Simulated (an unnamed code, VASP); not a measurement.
# TlBr in two plane-wave programs, part 2 of 2

Wanted: the spread between two codes on one cell, functional and k mesh.  The cell comes out of the VASP series on this material, whose earlier steps may have relaxed, scaled or displaced it; both programs get it as it stands.

VASP 6.6.1 and the unnamed code.

So far: Set-up; the unnamed code: zone-centre phonons, PBE.

## 3. VASP: zone-centre phonons, PBE

Level of this step: PBE; plane waves and PAW (Tl_d, Br) (VASP).

The same cell, functional and mesh now go to VASP, with its own data sets and cutoff.

Lines of VASP's logs that name or quote its potential files are left out.

Input file INCAR:

```
SYSTEM = TlBr
PREC = Accurate
ENCUT = 400
EDIFF = 1E-08
NELM = 100
ISMEAR = 0
SIGMA = 0.02
LREAL = .FALSE.
ALGO = Normal
GGA = PE
NBANDS = 16
LORBIT = 11
LWAVE = .FALSE.
LCHARG = .FALSE.
KPAR = 4
IBRION = 8
LEPSILON = .TRUE.
```

Input file POSCAR:

```
TlBr
1.0
    3.9800000000      0.0000000000      0.0000000000
    0.0000000000      3.9800000000      0.0000000000
    0.0000000000      0.0000000000      3.9800000000
Tl Br
1 1
Direct
    0.0000000000      0.0000000000      0.0000000000
    0.5000000000      0.5000000000      0.5000000000
```

Input file KPOINTS:

```
Automatic mesh
0
Gamma
10 10 10
0 0 0
```

PAW data sets: Tl_d and Br (PBE family, release 64).

Run with:

```console
$ mpirun -np 4 vasp_std
```

Numbers of over 12 decimals in the logs are rounded to 6 here.

The program printed:

```text
[banner, memory and clock lines left out]
running    4 mpi-ranks, on    1 nodes
 distrk:  each k-point on    1 cores,    4 groups
 distr:  one band on    1 cores,    1 groups

 POSCAR found type information on POSCAR TlBr
 POSCAR found :  2 types and       2 ions
 LDA part: xc-table for (Slater+PW92), standard interpolation
 POSCAR, INCAR and KPOINTS ok, starting setup
 FFT: planning ... GRIDC
 FFT: planning ... GRID_SOFT
 FFT: planning ... GRID
 WAVECAR not read
 entering main loop
       N       E                     dE             d eps       ncg     rms          rms(c)
DAV:   1     0.819422829582E+02    0.81942E+02   -0.85132E+03  1880   0.871E+02
DAV:   2    -0.306026140693E+01   -0.85003E+02   -0.81743E+02  2312   0.203E+02
DAV:   3    -0.578533875509E+01   -0.27251E+01   -0.27218E+01  2032   0.333E+01
DAV:   4    -0.579892148641E+01   -0.13583E-01   -0.13582E-01  2408   0.288E+00
DAV:   5    -0.579906121328E+01   -0.13973E-03   -0.13973E-03  2104   0.268E-01    0.279E+00
DAV:   6    -0.555707009801E+01    0.24199E+00   -0.38733E-01  1952   0.318E+00    0.163E+00
DAV:   7    -0.553201801242E+01    0.25052E-01   -0.12333E-01  2008   0.158E+00    0.868E-01
DAV:   8    -0.553275344187E+01   -0.73543E-03   -0.16685E-02  2016   0.856E-01    0.166E-01
DAV:   9    -0.553247598741E+01    0.27745E-03   -0.12913E-03  2168   0.201E-01    0.732E-02
DAV:  10    -0.553260330813E+01   -0.12732E-03   -0.28345E-04  1992   0.894E-02    0.216E-02
DAV:  11    -0.553260253020E+01    0.77793E-06   -0.31098E-05  2184   0.379E-02    0.629E-03
DAV:  12    -0.553260290983E+01   -0.37963E-06   -0.31403E-06  2008   0.895E-03    0.236E-03
DAV:  13    -0.553260294757E+01   -0.37742E-07   -0.20476E-07  2208   0.262E-03    0.921E-04
DAV:  14    -0.553260298377E+01   -0.36202E-07   -0.29864E-08  2096   0.979E-04    0.200E-04
DAV:  15    -0.553260299635E+01   -0.12573E-07   -0.10747E-09  1120   0.168E-04    0.122E-04
DAV:  16    -0.553260300030E+01   -0.39565E-08   -0.19098E-10  1056   0.865E-05
   1 F= -.55326030E+01 E0= -.55326030E+01  d E =-.647266E-24
 Linear response reoptimize wavefunctions to high precision
DAV:   1    -0.553260300071E+01   -0.41177E-09   -0.32574E-11  1192   0.426E-05
DAV:   2    -0.553260300071E+01    0.47748E-11   -0.88438E-12  1008   0.153E-05
 Linear response G [H, r] |phi>, progress :
  Direction:   1
       N       E                     dE             d eps       ncg     rms
RMM:   1    -0.911051211308E+02   -0.91105E+02    0.64500E+01  3209   0.794E+01
RMM:   2    -0.832811821326E+02    0.78239E+01   -0.59462E+00  2913   0.120E+01
RMM:   3    -0.833184908080E+02   -0.37309E-01   -0.10676E-01  3065   0.153E+00
RMM:   4    -0.833193638326E+02   -0.87302E-03   -0.38985E-03  3210   0.216E-01
RMM:   5    -0.833193433598E+02    0.20473E-04   -0.15336E-04  3288   0.429E-02
RMM:   6    -0.833193447656E+02   -0.14059E-05   -0.14168E-05  3334   0.855E-03
RMM:   7    -0.833193443517E+02    0.41390E-06    0.26045E-06  3169   0.224E-03
RMM:   8    -0.833193443100E+02    0.41767E-07    0.17295E-06  2531   0.731E-04
RMM:   9    -0.833193442965E+02    0.13483E-07   -0.14096E-05  2107   0.446E-04
RMM:  10    -0.833193443116E+02   -0.15119E-07   -0.52991E-06  1913   0.386E-04
RMM:  11    -0.833193444208E+02   -0.10920E-06   -0.34388E-05  1751   0.372E-04
RMM:  12    -0.833193444593E+02   -0.38492E-07   -0.57348E-05  1651   0.374E-04
RMM:  13    -0.833193444034E+02    0.55842E-07   -0.55035E-05  1570   0.371E-04
 Linear response G [H, r] |phi>, progress :
  Direction:   2
       N       E                     dE             d eps       ncg     rms
RMM:   1    -0.895038371680E+02   -0.89504E+02   -0.14668E+01  3220   0.768E+01
RMM:   2    -0.853566859478E+02    0.41472E+01   -0.42147E+00  2915   0.109E+01
RMM:   3    -0.853946460824E+02   -0.37960E-01   -0.56921E-02  3054   0.126E+00
RMM:   4    -0.853952754939E+02   -0.62941E-03   -0.17120E-03  3231   0.162E-01
RMM:   5    -0.853952657798E+02    0.97142E-05   -0.10640E-04  3279   0.303E-02
RMM:   6    -0.853952617791E+02    0.40006E-05    0.14926E-06  3319   0.571E-03
RMM:   7    -0.853952622642E+02   -0.48503E-06    0.17033E-06  3193   0.140E-03
RMM:   8    -0.853952623204E+02   -0.56246E-07   -0.50481E-06  2466   0.387E-04
RMM:   9    -0.853952622686E+02    0.51796E-07   -0.77212E-06  1985   0.205E-04
RMM:  10    -0.853952621967E+02    0.71916E-07   -0.10356E-05  1855   0.162E-04
RMM:  11    -0.853952623041E+02   -0.10735E-06   -0.85622E-06  1718   0.156E-04
RMM:  12    -0.853952622759E+02    0.28195E-07   -0.10974E-05  1613   0.155E-04
RMM:  13    -0.853952622958E+02   -0.19934E-07   -0.10401E-05  1515   0.155E-04
 Linear response G [H, r] |phi>, progress :
  Direction:   3
       N       E                     dE             d eps       ncg     rms
RMM:   1    -0.902073206476E+02   -0.90207E+02   -0.48998E+01  3135   0.772E+01
RMM:   2    -0.884219469009E+02    0.17854E+01   -0.31308E+00  2918   0.103E+01
RMM:   3    -0.884457225098E+02   -0.23776E-01   -0.38493E-02  2990   0.113E+00
[...]
Linear response to external field (no local field effect), progress :
  Direction:   1
       N       E                     dE             d eps       ncg     rms          rms(c)
RMM:   1    -0.918512281117E+00   -0.91851E+00   -0.41156E+00  3564   0.367E+00
RMM:   2    -0.949756045127E+00   -0.31244E-01   -0.18050E-02  2919   0.644E-01
[...]
RMM:   9    -0.973111509320E+00    0.23247E-05   -0.16062E-07  6828   0.179E-03    0.392E-04
RMM:  10    -0.973114726024E+00   -0.32167E-05   -0.49785E-08  6803   0.681E-04    0.172E-04
RMM:  11    -0.973114775712E+00   -0.49687E-07   -0.14241E-07  6337   0.161E-04    0.284E-05
RMM:  12    -0.973114531464E+00    0.24425E-06   -0.17942E-08  3547   0.457E-05    0.142E-05
RMM:  13    -0.973114569648E+00   -0.38184E-07    0.17802E-08  2272   0.428E-05    0.198E-06
 change of polarisation eV/A/(eV/A) component  1 :     1.756     0.172    -0.067
 dielectric tensor                  component  1 :     6.041     0.494    -0.193
 Linear response to external field, progress :
  Direction:   2
       N       E                     dE             d eps       ncg     rms          rms(c)
RMM:   1    -0.929046948005E+00   -0.92905E+00   -0.39688E+00  7931   0.364E+00
RMM:   2    -0.965784018563E+00   -0.36737E-01   -0.15043E-02  6576   0.584E-01    0.184E+00
RMM:   3    -0.904724216624E+00    0.61060E-01   -0.78925E-02  5753   0.163E+00    0.941E-01
RMM:   4    -0.941503089556E+00   -0.36779E-01   -0.62078E-02  6421   0.139E+00    0.279E-01
RMM:   5    -0.969708377264E+00   -0.28205E-01   -0.17663E-03  6469   0.300E-01    0.418E-02
RMM:   6    -0.970669531716E+00   -0.96115E-03   -0.30139E-05  6734   0.335E-02    0.225E-02
RMM:   7    -0.973056927839E+00   -0.23874E-02   -0.20737E-05  6438   0.302E-02    0.509E-03
RMM:   8    -0.973113916685E+00   -0.56989E-04   -0.19699E-06  6507   0.651E-03    0.132E-03
RMM:   9    -0.973111511627E+00    0.24051E-05   -0.18466E-07  6839   0.179E-03    0.392E-04
RMM:  10    -0.973114723243E+00   -0.32116E-05   -0.14503E-07  6782   0.681E-04    0.172E-04
RMM:  11    -0.973114781078E+00   -0.57835E-07   -0.20867E-07  6315   0.161E-04    0.284E-05
RMM:  12    -0.973114536633E+00    0.24445E-06   -0.28434E-08  3612   0.456E-05    0.142E-05
RMM:  13    -0.973114576502E+00   -0.39869E-07    0.11342E-08  2312   0.428E-05    0.197E-06
 change of polarisation eV/A/(eV/A) component  2 :     0.172     1.756    -0.068
 dielectric tensor                  component  2 :     0.495     6.041    -0.194
 Linear response to external field, progress :
  Direction:   3
       N       E                     dE             d eps       ncg     rms          rms(c)
RMM:   1    -0.929043380960E+00   -0.92904E+00   -0.39688E+00  7933   0.364E+00
RMM:   2    -0.965784029724E+00   -0.36741E-01   -0.15049E-02  6577   0.584E-01    0.184E+00
RMM:   3    -0.904725646228E+00    0.61058E-01   -0.78937E-02  5749   0.163E+00    0.942E-01
RMM:   4    -0.941502674978E+00   -0.36777E-01   -0.62072E-02  6421   0.139E+00    0.279E-01
RMM:   5    -0.969707370167E+00   -0.28205E-01   -0.17661E-03  6458   0.300E-01    0.418E-02
RMM:   6    -0.970668692412E+00   -0.96132E-03   -0.30147E-05  6733   0.336E-02    0.225E-02
RMM:   7    -0.973057157414E+00   -0.23885E-02   -0.20735E-05  6447   0.302E-02    0.510E-03
RMM:   8    -0.973113816280E+00   -0.56659E-04   -0.19657E-06  6513   0.650E-03    0.132E-03
RMM:   9    -0.973111502110E+00    0.23142E-05   -0.18150E-07  6812   0.178E-03    0.393E-04
RMM:  10    -0.973114725425E+00   -0.32233E-05   -0.97237E-08  6791   0.681E-04    0.172E-04
RMM:  11    -0.973114782860E+00   -0.57434E-07    0.22185E-07  6318   0.161E-04    0.285E-05
RMM:  12    -0.973114540370E+00    0.24249E-06   -0.18133E-08  3538   0.456E-05    0.142E-05
RMM:  13    -0.973114574071E+00   -0.33701E-07    0.22665E-08  2322   0.428E-05    0.198E-06
 change of polarisation eV/A/(eV/A) component  3 :     0.070     0.035     1.756
 dielectric tensor                  component  3 :     0.200     0.101     6.041
 Linear response DOF=           2
 Linear response progress:
  Degree of freedom:   1/  2
       N       E                     dE             d eps       ncg     rms          rms(c)
RMM:   1    -0.339902210568E+00   -0.33990E+00   -0.25301E-01  6415   0.355E+00
RMM:   2    -0.340995451079E+00   -0.10932E-02   -0.27120E-03  6168   0.396E-01    0.308E-02
RMM:   3    -0.340767890429E+00    0.22756E-03   -0.48019E-05  7007   0.496E-02    0.166E-02
RMM:   4    -0.340459848883E+00    0.30804E-03   -0.64574E-06  6659   0.174E-02    0.275E-03
RMM:   5    -0.340452737246E+00    0.71116E-05   -0.10463E-07  7266   0.235E-03    0.136E-03
RMM:   6    -0.340461704346E+00   -0.89671E-05   -0.12338E-07  6785   0.245E-03    0.434E-04
RMM:   7    -0.340463185298E+00   -0.14810E-05   -0.38466E-09  7304   0.393E-04    0.185E-04
RMM:   8    -0.340464622282E+00   -0.14370E-05   -0.22082E-09  6829   0.302E-04    0.291E-05
RMM:   9    -0.340464411728E+00    0.21055E-06   -0.75486E-11  7652   0.407E-05    0.112E-05
RMM:  10    -0.340464394540E+00    0.17188E-07   -0.19610E-10  7176   0.190E-05    0.340E-06
RMM:  11    -0.340464395673E+00   -0.11324E-08   -0.70702E-11  7580   0.483E-06    0.698E-07
 first order change of Fermi-energy   0.80344E-04
 force on displaced ion       1 direction 1 :  -0.302  -0.000   0.000
 Born effective charge ion    1 direction 1 :   2.106   0.000   0.000
 Linear response progress:
  Degree of freedom:   2/  2
       N       E                     dE             d eps       ncg     rms          rms(c)
RMM:   1    -0.142018451716E+00   -0.14202E+00    0.92830E-02  8072   0.151E+00
RMM:   2    -0.141484474167E+00    0.53398E-03   -0.16192E-03  6354   0.201E-01    0.467E-02
RMM:   3    -0.141854562023E+00   -0.37009E-03   -0.38757E-05  6496   0.300E-02    0.258E-02
RMM:   4    -0.142314913833E+00   -0.46035E-03   -0.25033E-05  6236   0.262E-02    0.593E-03
RMM:   5    -0.142366354509E+00   -0.51441E-04   -0.15811E-06  6588   0.850E-03    0.267E-03
RMM:   6    -0.142351444321E+00    0.14910E-04   -0.35314E-08  6768   0.106E-03    0.135E-03
RMM:   7    -0.142351515683E+00   -0.71362E-07   -0.24267E-08  6389   0.949E-04    0.251E-04
RMM:   8    -0.142348816874E+00    0.26988E-05   -0.68997E-10  6762   0.169E-04    0.726E-05
RMM:   9    -0.142348105458E+00    0.71142E-06    0.25485E-10  6671   0.750E-05    0.220E-05
RMM:  10    -0.142348081844E+00    0.23614E-07    0.16140E-09  6623   0.208E-05    0.477E-06
RMM:  11    -0.142348097094E+00   -0.15249E-07   -0.62586E-09  6067   0.614E-06    0.146E-06
RMM:  12    -0.142348105301E+00   -0.82073E-08    0.86590E-09  5518   0.265E-06    0.291E-07
 first order change of Fermi-energy   0.11567E-02
 force on displaced ion       2 direction 1 :  -0.280  -0.000   0.000
 Born effective charge ion    2 direction 1 :  -2.106   0.000   0.000
 Born effective charges drift removed
 Linear response finished
```

From OUTCAR (step 3):

```text
ion  position               nearest neighbor table
   1  0.000  0.000  0.000-   2 3.45   2 3.45   2 3.45   2 3.45   2 3.45   2 3.45   2 3.45   2 3.45

  LATTYP: Found a simple cubic cell.
 ALAT       =     3.9800000000

 Subroutine GETGRP returns: Found 48 space group operations
 (whereof 48 operations were pure point group operations)

The static configuration has the point symmetry O_h .

 Found     56 irreducible k-points:

   k-points           NKPTS =     56   k-points in BZ     NKDIM =     56   number of bands    NBANDS=     16

   dimension x,y,z NGX =    28 NGY =   28 NGZ =   28
   dimension x,y,z NGXF=    56 NGYF=   56 NGZF=   56

   ENCUT  =  400.0 eV  29.40 Ry    5.42 a.u.   6.49  6.49  6.49*2*pi/ulx,y,z

   NELECT =      20.0000    total number of electrons

 k-points in reciprocal lattice and weights: Automatic mesh
   0.00000000  0.00000000  0.00000000       0.001
   0.10000000  0.00000000  0.00000000       0.006
   0.20000000  0.00000000  0.00000000       0.006
   0.30000000  0.00000000  0.00000000       0.006
   0.40000000  0.00000000  0.00000000       0.006
   0.50000000  0.00000000  0.00000000       0.003
   0.10000000  0.10000000  0.00000000       0.012
   0.20000000  0.10000000  0.00000000       0.024
   0.30000000  0.10000000  0.00000000       0.024
[...]
0.50000000  0.50000000  0.40000000       0.006
   0.50000000  0.50000000  0.50000000       0.001

 average (electrostatic) potential at core
       1 -85.8348       2 -61.9375

  Total        0.4523032      0.4523032      0.4523032      0.0000000      0.0000000     -0.0000000
  in kB       11.4945257     11.4945257     11.4945257      0.0000000      0.0000000     -0.0000000
  external PRESSURE =      11.4945257 kB  Pullay stress =       0.0000000 kB

  energy-cutoff  :      400.00
  volume of cell :       63.04
      direct lattice vectors                 reciprocal lattice vectors
     3.980000000  0.000000000  0.000000000     0.251256281  0.000000000  0.000000000
     0.000000000  3.980000000  0.000000000     0.000000000  0.251256281  0.000000000
     0.000000000  0.000000000  3.980000000     0.000000000  0.000000000  0.251256281

 POSITION                                       TOTAL-FORCE (eV/Angst)
 -----------------------------------------------------------------------------------
      0.00000      0.00000      0.00000         0.000000      0.000000      0.000000
      1.99000      1.99000      1.99000         0.000000      0.000000      0.000000
 -----------------------------------------------------------------------------------
    total drift:                               -0.000000      0.000000      0.000000

 MACROSCOPIC STATIC DIELECTRIC TENSOR (including local field effects in DFT)
 ------------------------------------------------------
           6.041065     0.000000    -0.000000
          -0.000000     6.041065    -0.000000
           0.000000     0.000000     6.041065
 ------------------------------------------------------

 PIEZOELECTRIC TENSOR (including local field effects)  for field in x, y, z        (C/m^2)
          XX          YY          ZZ          XY          YZ          ZX
  --------------------------------------------------------------------------------
  x     0.00000     0.00000     0.00000     0.00000     0.00000     0.00000
  y     0.00000     0.00000     0.00000     0.00000     0.00000     0.00000
  z     0.00000     0.00000     0.00000     0.00000     0.00000     0.00000

 BORN EFFECTIVE CHARGES (including local field effects) (in |e|, cummulative output)
 ---------------------------------------------------------------------------------
 ion    1
    1     2.10629     0.00000    -0.00000
    2     0.00000     2.10629     0.00000
    3     0.00000     0.00000     2.10629
 ion    2
    1    -2.10629    -0.00000     0.00000
    2    -0.00000    -2.10629     0.00000
    3    -0.00000    -0.00000    -2.10629

 Eigenvectors and eigenvalues of the dynamical matrix
 ----------------------------------------------------

   1 f  =    1.103108 THz     6.931034 2PiTHz   36.795733 cm-1     4.562087 meV
             X         Y         Z           dx          dy          dz
      0.000000  0.000000  0.000000     0.000000   -0.000000   -0.545157
      1.990000  1.990000  1.990000     0.000000    0.000000    0.838334

   2 f  =    1.103108 THz     6.931034 2PiTHz   36.795733 cm-1     4.562087 meV
             X         Y         Z           dx          dy          dz
      0.000000  0.000000  0.000000     0.545157   -0.000000    0.000000
      1.990000  1.990000  1.990000    -0.838334   -0.000000    0.000000

   3 f  =    1.103108 THz     6.931034 2PiTHz   36.795733 cm-1     4.562087 meV
             X         Y         Z           dx          dy          dz
      0.000000  0.000000  0.000000     0.000000    0.545157   -0.000000
      1.990000  1.990000  1.990000     0.000000   -0.838334    0.000000

   4 f/i=    0.019622 THz     0.123286 2PiTHz    0.654504 cm-1     0.081148 meV
             X         Y         Z           dx          dy          dz
      0.000000  0.000000  0.000000    -0.838053    0.021686   -0.000000
      1.990000  1.990000  1.990000    -0.544975    0.014102    0.000000

   5 f/i=    0.019622 THz     0.123286 2PiTHz    0.654504 cm-1     0.081148 meV
             X         Y         Z           dx          dy          dz
      0.000000  0.000000  0.000000     0.000000   -0.000000   -0.838334
      1.990000  1.990000  1.990000     0.000000    0.000000   -0.545157

   6 f/i=    0.019622 THz     0.123286 2PiTHz    0.654504 cm-1     0.081148 meV
             X         Y         Z           dx          dy          dz
      0.000000  0.000000  0.000000    -0.021686   -0.838053    0.000000
      1.990000  1.990000  1.990000    -0.014102   -0.544975    0.000000

 MACROSCOPIC STATIC DIELECTRIC TENSOR IONIC CONTRIBUTION
 ------------------------------------------------------
          43.743302     0.000000    -0.000000
           0.000000    43.743302     0.000000
          -0.000000     0.000000    43.743302
 ------------------------------------------------------

 ELASTIC MODULI CONTR FROM IONIC RELAXATION (kBar)
 Direction    XX          YY          ZZ          XY          YZ          ZX
 --------------------------------------------------------------------------------
 XX           0.0000      0.0000      0.0000      0.0000      0.0000      0.0000
 YY           0.0000      0.0000      0.0000      0.0000      0.0000      0.0000
 ZZ           0.0000      0.0000      0.0000      0.0000      0.0000      0.0000
 XY           0.0000      0.0000      0.0000      0.0000      0.0000      0.0000
 YZ           0.0000      0.0000      0.0000      0.0000      0.0000      0.0000
 ZX           0.0000      0.0000      0.0000      0.0000      0.0000      0.0000
 --------------------------------------------------------------------------------

 PIEZOELECTRIC TENSOR IONIC CONTR  for field in x, y, z        (C/m^2)
          XX          YY          ZZ          XY          YZ          ZX
  --------------------------------------------------------------------------------
  x     0.00000     0.00000     0.00000     0.00000     0.00000     0.00000
  y     0.00000     0.00000     0.00000     0.00000     0.00000     0.00000
  z     0.00000     0.00000     0.00000     0.00000     0.00000     0.00000
```

The dielectric response converges more slowly with the mesh than energies do, so tensor and charges may still move on a finer one.

## 4. Comparison

Known differences besides the PAW data sets themselves: the cutoff is 420 eV in the unnamed code and 400 eV in VASP; VASP leaves aspherical gradient terms in its spheres out (LASPH is not set), the unnamed code keeps them. Total energies have different zeros and are not compared.

Compared:

```tsv
quantity	unnamed code	VASP	difference
ε∞ xx	6.04	6.04	+0.03 %
ε∞ yy	6.04	6.04	+0.03 %
ε∞ zz	6.04	6.04	+0.03 %
Born charge of Tl1 (mean of the diagonal) (e)	2.11	2.11	0.00
Born charge of Br2 (mean of the diagonal) (e)	-2.11	-2.11	0.00
mode 4 to 6 (cm⁻¹)	37.0	36.8	+0.2
```

## 5. Outcome

| Quantity | Value |
| --- | --- |
| difference in mode 4 to 6 (zone-centre phonons, PBE) | 0.17 cm⁻¹ |

**Reading.** The difference in mode 4 to 6 is 0.17 cm⁻¹ (zone-centre phonons, PBE). How closely two codes agree says nothing of how well the functional describes the real material.

[Lines on the potential files, build, host, timing and source positions are cut from VASP's logs without a mark.]

[Logs are printed without paths, hosts, clocks, repeated set-up lines and the standing remarks that a program may print on its own settings, such as how far it seeks lower states.]

[Hosts, paths, dates, database ids (printed as entryN), source tags and the programs' standing remarks are cut or masked in the printed files.]
